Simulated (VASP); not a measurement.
# ZnBr2: band edges, masses and strain, part 5 of 11

Wanted: where the band edges of ZnBr2 lie, how heavy the carriers are and how strain moves the gap. The start is a computed cell from the Materials Project.

VASP 6.6.1, plane waves and PAW; the level of theory is named at each step.

So far, least gap on mesh and path (eV): step 3 (bands on a dense mesh, PBEsol) 3.08; step 5 (bands with spin-orbit coupling, PBEsol, spin-orbit coupling) 3.03.

### 7. Dielectric tensor, Born charges and zone-centre modes (continued)

Level of this step: PBEsol; plane waves and PAW (Zn, Br) (VASP).

From OUTCAR (step 7):

```text
   k-points           NKPTS =    242   k-points in BZ     NKDIM =    242   number of bands    NBANDS=     19

   NELECT =      26.0000    total number of electrons

  Total       -0.9695560     -1.8108678     -0.1687945      0.0000000      0.0000000      0.0021575
  in kB      -16.5055617    -30.8279157     -2.8735297      0.0000000      0.0000000      0.0367285
  external PRESSURE =     -16.7356691 kB  Pullay stress =       0.0000000 kB

 POSITION                                       TOTAL-FORCE (eV/Angst)
 -----------------------------------------------------------------------------------
      0.00000      0.00000      0.00000         0.000000      0.000000      0.000000
      0.72001      0.00000      5.54361        -0.001559      0.000000      0.000003
      4.36026      0.00000      1.41223         0.001559      0.000000     -0.000003
 -----------------------------------------------------------------------------------
    total drift:                               -0.000000     -0.000000     -0.000000

 MACROSCOPIC STATIC DIELECTRIC TENSOR (including local field effects in DFT)
 ------------------------------------------------------
           4.052519     0.000000    -0.054345
           0.000000     3.924254     0.000000
          -0.054344     0.000000     2.689055
 ------------------------------------------------------

 PIEZOELECTRIC TENSOR (including local field effects)  for field in x, y, z        (C/m^2)
          XX          YY          ZZ          XY          YZ          ZX
  --------------------------------------------------------------------------------
  x     0.00000     0.00000     0.00000     0.00000     0.00000     0.00000
  y     0.00000     0.00000     0.00000     0.00000     0.00000     0.00000
  z     0.00000     0.00000     0.00000     0.00000     0.00000     0.00000

 BORN EFFECTIVE CHARGES (including local field effects) (in |e|, cummulative output)
 ---------------------------------------------------------------------------------
 ion    1
    1     2.66756     0.00000     0.02412
    2     0.00000     2.83169     0.00000
    3    -0.06945     0.00000     1.05759
 ion    2
    1    -1.33378     0.00000    -0.01206
    2     0.00000    -1.41585     0.00000
    3     0.03472     0.00000    -0.52880
 ion    3
    1    -1.33378     0.00000    -0.01206
    2     0.00000    -1.41585     0.00000
    3     0.03472     0.00000    -0.52880

 Eigenvectors and eigenvalues of the dynamical matrix
 ----------------------------------------------------

   1 f  =    7.524659 THz    47.278827 2PiTHz  250.995608 cm-1    31.119475 meV
             X         Y         Z           dx          dy          dz
      0.000000  0.000000  0.000000    -0.551741   -0.000000    0.636701
      0.720014  0.000000  5.543610     0.249611    0.000000   -0.287735
      4.360256  0.000000  1.412233     0.249611   -0.000000   -0.287735

   2 f  =    4.640623 THz    29.157894 2PiTHz  154.794521 cm-1    19.192066 meV
             X         Y         Z           dx          dy          dz
      0.000000  0.000000  0.000000    -0.000000   -0.000000    0.000000
      0.720014  0.000000  5.543610     0.274183    0.000000   -0.651785
      4.360256  0.000000  1.412233    -0.274183   -0.000000    0.651785

   3 f  =    2.915484 THz    18.318527 2PiTHz   97.250080 cm-1    12.057468 meV
             X         Y         Z           dx          dy          dz
      0.000000  0.000000  0.000000     0.642780    0.000000    0.558679
      0.720014  0.000000  5.543610    -0.280867    0.000000   -0.241805
      4.360256  0.000000  1.412233    -0.280867   -0.000000   -0.241805

   4 f  =    2.168899 THz    13.627594 2PiTHz   72.346680 cm-1     8.969841 meV
             X         Y         Z           dx          dy          dz
      0.000000  0.000000  0.000000     0.000000   -0.000000   -0.000000
      0.720014  0.000000  5.543610     0.651785   -0.000000    0.274183
      4.360256  0.000000  1.412233    -0.651785    0.000000   -0.274183

   5 f  =    2.134896 THz    13.413947 2PiTHz   71.212464 cm-1     8.829216 meV
             X         Y         Z           dx          dy          dz
      0.000000  0.000000  0.000000     0.000000    0.000000    0.000000
      0.720014  0.000000  5.543610    -0.000000   -0.707107   -0.000000
      4.360256  0.000000  1.412233     0.000000    0.707107    0.000000

   6 f  =    0.050495 THz     0.317269 2PiTHz    1.684328 cm-1     0.208830 meV
             X         Y         Z           dx          dy          dz
      0.000000  0.000000  0.000000     0.000000    0.558157   -0.000000
      0.720014  0.000000  5.543610     0.000000    0.586712   -0.000000
      4.360256  0.000000  1.412233     0.000000    0.586712   -0.000000

   7 f/i=    0.001196 THz     0.007513 2PiTHz    0.039886 cm-1     0.004945 meV
             X         Y         Z           dx          dy          dz
      0.000000  0.000000  0.000000    -0.399522    0.000000    0.361392
      0.720014  0.000000  5.543610    -0.441793    0.000000    0.399635
      4.360256  0.000000  1.412233    -0.441793    0.000000    0.399635

   8 f/i=    0.051111 THz     0.321142 2PiTHz    1.704889 cm-1     0.211379 meV
             X         Y         Z           dx          dy          dz
      0.000000  0.000000  0.000000    -0.350426    0.000000   -0.389725
      0.720014  0.000000  5.543610    -0.404509    0.000000   -0.446128
      4.360256  0.000000  1.412233    -0.404509    0.000000   -0.446128

   9 f/i=    2.187106 THz    13.741995 2PiTHz   72.954017 cm-1     9.045141 meV
             X         Y         Z           dx          dy          dz
      0.000000  0.000000  0.000000    -0.000000   -0.829735   -0.000000
      0.720014  0.000000  5.543610    -0.000000    0.394677   -0.000000
      4.360256  0.000000  1.412233    -0.000000    0.394677   -0.000000

 MACROSCOPIC STATIC DIELECTRIC TENSOR IONIC CONTRIBUTION
 ------------------------------------------------------
           5.465450     0.000000     1.292960
           0.000000    -0.000000    -0.000000
           1.292960    -0.000000     0.617470
 ------------------------------------------------------

 ELASTIC MODULI CONTR FROM IONIC RELAXATION (kBar)
 Direction    XX          YY          ZZ          XY          YZ          ZX
 --------------------------------------------------------------------------------
 XX        -238.7804   -200.1278   -288.9300      0.0000     -0.0000    166.1209
 YY        -200.1278   -189.9296   -200.8060      0.0000     -0.0000    177.8409
 ZZ        -288.9300   -200.8060   -426.6520      0.0000     -0.0000    129.0793
 XY           0.0000      0.0000      0.0000   -123.2599     95.1431     -0.0000
 YZ          -0.0000     -0.0000     -0.0000     95.1431    -73.4400      0.0000
 ZX         166.1209    177.8409    129.0793     -0.0000      0.0000   -182.7319
 --------------------------------------------------------------------------------

 PIEZOELECTRIC TENSOR IONIC CONTR  for field in x, y, z        (C/m^2)
          XX          YY          ZZ          XY          YZ          ZX
  --------------------------------------------------------------------------------
  x     0.00000    -0.00000     0.00000     0.00000    -0.00000     0.00000
  y    -0.00000    -0.00000     0.00000     0.00000    -0.00000     0.00000
  z     0.00000     0.00000     0.00000     0.00000    -0.00000    -0.00000

[... 7 parts as in an earlier step ...]

[... 3 further parts left out ...]
```

Energies printed during the response cycles are not total energies of the cell. With imaginary modes the cell is no minimum, so the ionic parts of its dielectric, piezoelectric and elastic tensors have no meaning.

Numbers from this step:

* bands: 19
* irreducible k-points: 242
* pressure of the cell: -1.674 GPa
* largest force of the cell: 0.001559 eV/Å
* Fermi energy: -1.141 eV

Electronic dielectric tensor with local fields:

```
 4.05  0.00 -0.05
 0.00  3.92  0.00
-0.05  0.00  2.69
```

Ionic part of the static dielectric tensor:

```
5.47 0.00 1.29
0.00 0.00 0.00
1.29 0.00 0.62
```

Born effective charge (e), principal values of the symmetric part by kind of site:

```tsv
atom	atoms with these values	low	middle	high	mean
Zn1	1	1.06	2.67	2.83	2.19
Br2	2	-1.42	-1.33	-0.53	-1.09
```

In full for Zn1:

```
 2.67  0.00  0.02
 0.00  2.83  0.00
-0.07  0.00  1.06
```

Lines of the infrared spectrum (strongest = 100):

```tsv
position (cm⁻¹)	squared mode dipole, relative
71	0.0
72	0.0
97	100
155	0.0
251	82
```

Transverse limit, no LO-TO splitting. The modes at Γ (shares of kinetic energy by element, %) (negative means imaginary):

```tsv
mode	frequency (cm⁻¹)	symmetry	IR	Zn %	Br %
1	-73.0	Au	0.17	69	31
2	-1.7	acoustic	2.9e-5	27	73
3	0.0	acoustic	1.4e-9	29	71
4	1.7	acoustic	9.2e-5	31	69
5	71.2	Bg	0	0	100
6	72.3	Ag	0	0	100
7	97.3	Bu	0.098	73	27
8	154.8	Ag	0	0	100
9	251.0	Bu	0.080	71	29
```

Displacements in mode 1 (-73.0 cm⁻¹), the largest set to 1:
```
Zn1  0.00 -1.00  0.00
Br2  0.00  0.43  0.00
Br3  0.00  0.43  0.00
```

Displacements in mode 7 (97.3 cm⁻¹), the largest set to 1:
```
Zn1  1.00  0.00  0.87
Br2 -0.40  0.00 -0.34
Br3 -0.40  0.00 -0.34
```

### 8. Bands on the mesh of the strain series

The unstrained gap is taken on the mesh of the strained cells, so that mesh errors cancel.

INCAR reads:

```
SYSTEM = ZnBr2
PREC = Accurate
ENCUT = 400
EDIFF = 1E-06
NELM = 100
ISMEAR = 0
SIGMA = 0.02
LREAL = .FALSE.
ALGO = Normal
GGA = PS
NBANDS = 26
LORBIT = 11
LWAVE = .FALSE.
LCHARG = .FALSE.
KPAR = 4
ISIF = 2
```

POSCAR reads:

```
ZnBr2
1.0
    3.1604700000     -2.1405320000      0.0000000000
    3.1604700000      2.1405320000      0.0000000000
   -1.2406700000      0.0000000000      6.9558430000
Zn Br
1 2
Direct
    0.0000000000      0.0000000000      0.0000000000
    0.2703384834      0.2703384834      0.7969717345
    0.7296615166      0.7296615166      0.2030282655
```

KPOINTS reads:

```
Automatic mesh
0
Gamma
8 8 4
0 0 0
```

KPOINTS_OPT reads:

```
Line mode
16
Line-mode
Reciprocal
  0.00000000   0.00000000   0.00000000 GAMMA
 -0.50000000  -0.50000000   0.00000000 Y

 -0.50000000  -0.50000000   0.00000000 Y
 -0.52461403  -0.52461403   0.31338310 F

 -0.52461403  -0.52461403   0.31338310 F
 -0.50000000  -0.50000000   0.50000000 L

 -0.50000000  -0.50000000   0.50000000 L
 -0.65026107  -0.34973893   0.50000000 I

 -0.34973893   0.34973893   0.50000000 I1
  0.00000000   0.00000000   0.50000000 Z

  0.00000000   0.00000000   0.50000000 Z
 -0.47538597  -0.47538597   0.68661690 F1

 -0.50000000  -0.50000000   0.00000000 Y
 -0.63167368  -0.36832632   0.00000000 X1

 -0.36832632   0.36832632   0.00000000 X
  0.00000000   0.00000000   0.00000000 GAMMA

  0.00000000   0.00000000   0.00000000 GAMMA
 -0.50000000   0.00000000   0.00000000 N

 -0.50000000   0.00000000   0.50000000 M
  0.00000000   0.00000000   0.00000000 GAMMA
```

The projector-augmented-wave data sets are Zn and Br (PBE family, release 64).

Launch:

```bash
> mpirun -np 4 vasp_std
```

The program printed:

```text
[... set-up lines as in an earlier step ...]
 entering main loop
       N       E                     dE             d eps       ncg     rms          rms(c)
DAV:   1     0.163921004150E+03    0.16392E+03   -0.97293E+03  4056   0.807E+02
DAV:   2     0.102480552665E+02   -0.15367E+03   -0.14220E+03  4516   0.211E+02
DAV:   3    -0.766739201553E+01   -0.17915E+02   -0.17744E+02  4962   0.753E+01
DAV:   4    -0.797345824419E+01   -0.30607E+00   -0.30579E+00  4750   0.109E+01
DAV:   5    -0.797556509826E+01   -0.21069E-02   -0.21067E-02  5148   0.834E-01    0.611E+00
DAV:   6    -0.758820691230E+01    0.38736E+00   -0.59216E-01  5032   0.236E+01    0.447E+00
DAV:   7    -0.755146383188E+01    0.36743E-01   -0.25778E-01  4796   0.289E+00    0.165E+00
DAV:   8    -0.754841652082E+01    0.30473E-02   -0.10695E-02  4664   0.675E-01    0.328E-01
DAV:   9    -0.754804086668E+01    0.37565E-03   -0.16837E-03  5570   0.451E-01    0.593E-02
DAV:  10    -0.754808094678E+01   -0.40080E-04   -0.21459E-04  4570   0.127E-01    0.444E-02
DAV:  11    -0.754810700398E+01   -0.26057E-04   -0.24331E-05  4434   0.402E-02    0.756E-03
DAV:  12    -0.754810895839E+01   -0.19544E-05   -0.62334E-06  4920   0.308E-02    0.293E-03
DAV:  13    -0.754810966384E+01   -0.70546E-06   -0.10140E-06  3946   0.600E-03
   1 F= -.75481097E+01 E0= -.75481097E+01  d E =-.155202E-11
 Start KPOINTS_OPT (optional k-point list driver)
k-point batch [1-78\160]
       N       E                     dE             ncg
DAV:   1     0.593613330734E+03   -0.51136E+05     4064
DAV:   2    -0.111478048163E+05   -0.11741E+05     4562
DAV:   3    -0.124904147067E+05   -0.13426E+04     5118
DAV:   4    -0.125119920882E+05   -0.21577E+02     4686
DAV:   5    -0.125121363900E+05   -0.14430E+00     5226
DAV:   6    -0.125121382858E+05   -0.18959E-02     4910
DAV:   7    -0.125121383201E+05   -0.34222E-04     5188
DAV:   8    -0.125121383207E+05   -0.64070E-06     3492
[...]
k-point batch [157-160\160]
       N       E                     dE             ncg
DAV:   1     0.379587935983E+05   -0.41694E+02      208
DAV:   2     0.373310327617E+05   -0.62776E+03      240
DAV:   3     0.372566834354E+05   -0.74349E+02      248
DAV:   4     0.372553999368E+05   -0.12835E+01      238
DAV:   5     0.372553912969E+05   -0.86400E-02      272
DAV:   6     0.372553911703E+05   -0.12654E-03      246
DAV:   7     0.372553911677E+05   -0.26664E-05      264
DAV:   8     0.372553911676E+05   -0.58084E-07      176
```

The job ended after 27 s (4 MPI ranks of Intel Xeon 6975P-C (Granite Rapids), shared host; peak memory 1.2 GiB).

Parts of OUTCAR (step 8):

```text
   k-points           NKPTS =     78   k-points in BZ     NKDIM =     78   number of bands    NBANDS=     26

   NELECT =      26.0000    total number of electrons

 E-fermi :  -1.1610

 k-point     1 :       0.0000    0.0000    0.0000
  band No.  band energies     occupation
    ...
      9      -2.1774      2.00000
     10      -1.7502      2.00000
     11      -1.5639      2.00000
     12      -1.4092      2.00000
     13      -1.3405      2.00000
     14       1.8394      0.00000
     15       3.7205      0.00000
     16       5.1654      0.00000
     17       6.9884      0.00000
     18       7.7907      0.00000
    ...

  Total       -0.9654735     -1.8072879     -0.1675410      0.0000000      0.0000000      0.0021122
  in kB      -16.4360629    -30.7669723     -2.8521912      0.0000000      0.0000000      0.0359574
  external PRESSURE =     -16.6850754 kB  Pullay stress =       0.0000000 kB

 POSITION                                       TOTAL-FORCE (eV/Angst)
 -----------------------------------------------------------------------------------
      0.00000      0.00000      0.00000         0.000000      0.000000      0.000000
      0.72001      0.00000      5.54361        -0.001573      0.000000     -0.000076
      4.36026      0.00000      1.41223         0.001573      0.000000      0.000076
 -----------------------------------------------------------------------------------
    total drift:                               -0.000000     -0.000000     -0.000000

  FREE ENERGIE OF THE ION-ELECTRON SYSTEM (eV)
  ---------------------------------------------------
  free  energy   TOTEN  =        -7.5481096638 eV

  energy  without entropy=       -7.5481096638  energy(sigma->0) =       -7.54810966

[... 8 parts as in an earlier step ...]

[... 8 further parts left out ...]
```

Numbers from this step:

- SCF cycles: 13
- bands: 26
- irreducible k-points: 78
- free energy (TOTEN): -7.548 eV
- Fermi energy: -1.161 eV
- pressure: -1.669 GPa
- least gap on mesh and path: 3.085 eV
- least direct gap on mesh and path: 3.180 eV

Electronic bands along the path, in eV, zero at the valence-band top; v1 is the highest filled band, c1 the lowest empty one:

```tsv
point	v4	v3	v2	v1	c1	c2	c3	c4
Γ	-0.50	-0.32	-0.16	-0.10	3.08	4.97	6.41	8.23
0.53 of the way	-1.55	-1.21	-0.42	-0.29	4.09	5.61	7.62	7.90
Y	-2.17	-1.40	-0.59	-0.26	3.29	5.55	7.41	7.65
0.47 of the way	-2.16	-1.40	-0.60	-0.30	3.33	5.63	7.49	7.71
F	-2.14	-1.39	-0.63	-0.41	3.43	5.82	7.76	7.86
0.47 of the way	-2.14	-1.40	-0.64	-0.45	3.46	5.89	7.93	7.98
L	-2.14	-1.41	-0.65	-0.46	3.47	5.92	7.97	8.12
0.47 of the way	-2.31	-1.58	-0.61	-0.37	3.74	6.39	7.63	8.39
I	-2.46	-1.94	-0.47	-0.33	4.28	7.36	7.49	8.48
jump to I1	-2.46	-1.94	-0.47	-0.33	4.28	7.36	7.49	8.48
0.47 of the way	-1.60	-1.26	-0.51	-0.28	4.52	7.05	7.35	7.61
Z	-0.48	-0.35	-0.35	-0.14	3.69	4.99	6.44	7.63
0.47 of the way	-1.32	-1.08	-0.52	-0.39	4.27	6.01	7.46	7.81
F1	-2.14	-1.39	-0.63	-0.41	3.43	5.82	7.76	7.86
jump to Y	-2.17	-1.40	-0.59	-0.26	3.29	5.55	7.41	7.65
0.47 of the way	-2.29	-1.49	-0.63	-0.25	3.51	5.94	7.49	7.64
X1	-2.45	-1.78	-0.59	-0.36	4.07	7.02	7.53	8.07
jump to X	-2.45	-1.78	-0.59	-0.36	4.07	7.02	7.53	8.07
0.47 of the way	-1.79	-1.36	-0.72	-0.16	4.61	6.86	7.71	8.92
Γ	-0.50	-0.32	-0.16	-0.10	3.08	4.97	6.41	8.23
0.47 of the way	-1.42	-0.85	-0.24	-0.08	4.09	5.89	6.81	8.57
N	-1.87	-0.89	-0.54	-0.05	3.85	6.38	8.26	8.58
jump to M	-1.84	-0.80	-0.34	0.00	3.61	6.01	7.85	7.98
0.47 of the way	-1.57	-0.82	-0.22	-0.07	4.17	5.75	6.97	8.77
Γ	-0.50	-0.32	-0.16	-0.10	3.08	4.97	6.41	8.23
```

Of the projections kept (Zn, Br), the largest for each band there; the rest of the weight can lie on other orbitals:

```tsv
point	v4	v3	v2	v1	c1	c2	c3	c4
Γ	Br 0.89	Br 0.98	Br 0.85	Br 1.00	Zn 0.51	Zn 0.63	Zn 0.71	Br 0.62
Y	Br 0.90	Br 0.93	Br 0.90	Br 0.87	Zn 0.59	Zn 0.50	Br 0.71	Zn 0.52
F	Br 0.90	Br 0.93	Br 0.90	Br 0.87	Zn 0.58	Zn 0.50	Br 0.71	Zn 0.51
L	Br 0.90	Br 0.93	Br 0.90	Br 0.87	Zn 0.58	Zn 0.51	Zn 0.51	Br 0.72
I	Br 0.82	Br 0.89	Br 0.94	Br 0.89	Zn 0.52	Br 0.52	Zn 0.51	Br 0.62
I1	Br 0.82	Br 0.89	Br 0.94	Br 0.89	Zn 0.52	Br 0.52	Zn 0.51	Br 0.62
```

The value for the least gap on mesh and path stays at 3.08 eV, as in step 3 (changed since: k-mesh 8×8×4 and points per path segment 16).

[end of part 5 of 11]

[Lines on the potential files, build, host, timing and source positions are cut from VASP's logs without a mark.]

[Logs are printed without paths, hosts, clocks, repeated set-up lines and the standing remarks that a program may print on its own settings, such as how far it seeks lower states.]

[Hosts, paths, dates, database ids (printed as entryN), source tags and the programs' standing remarks are cut or masked in the printed files.]

[In band tables of VASP the shares of atoms and orbitals are scaled to a sum of 1 inside the atoms' spheres.]
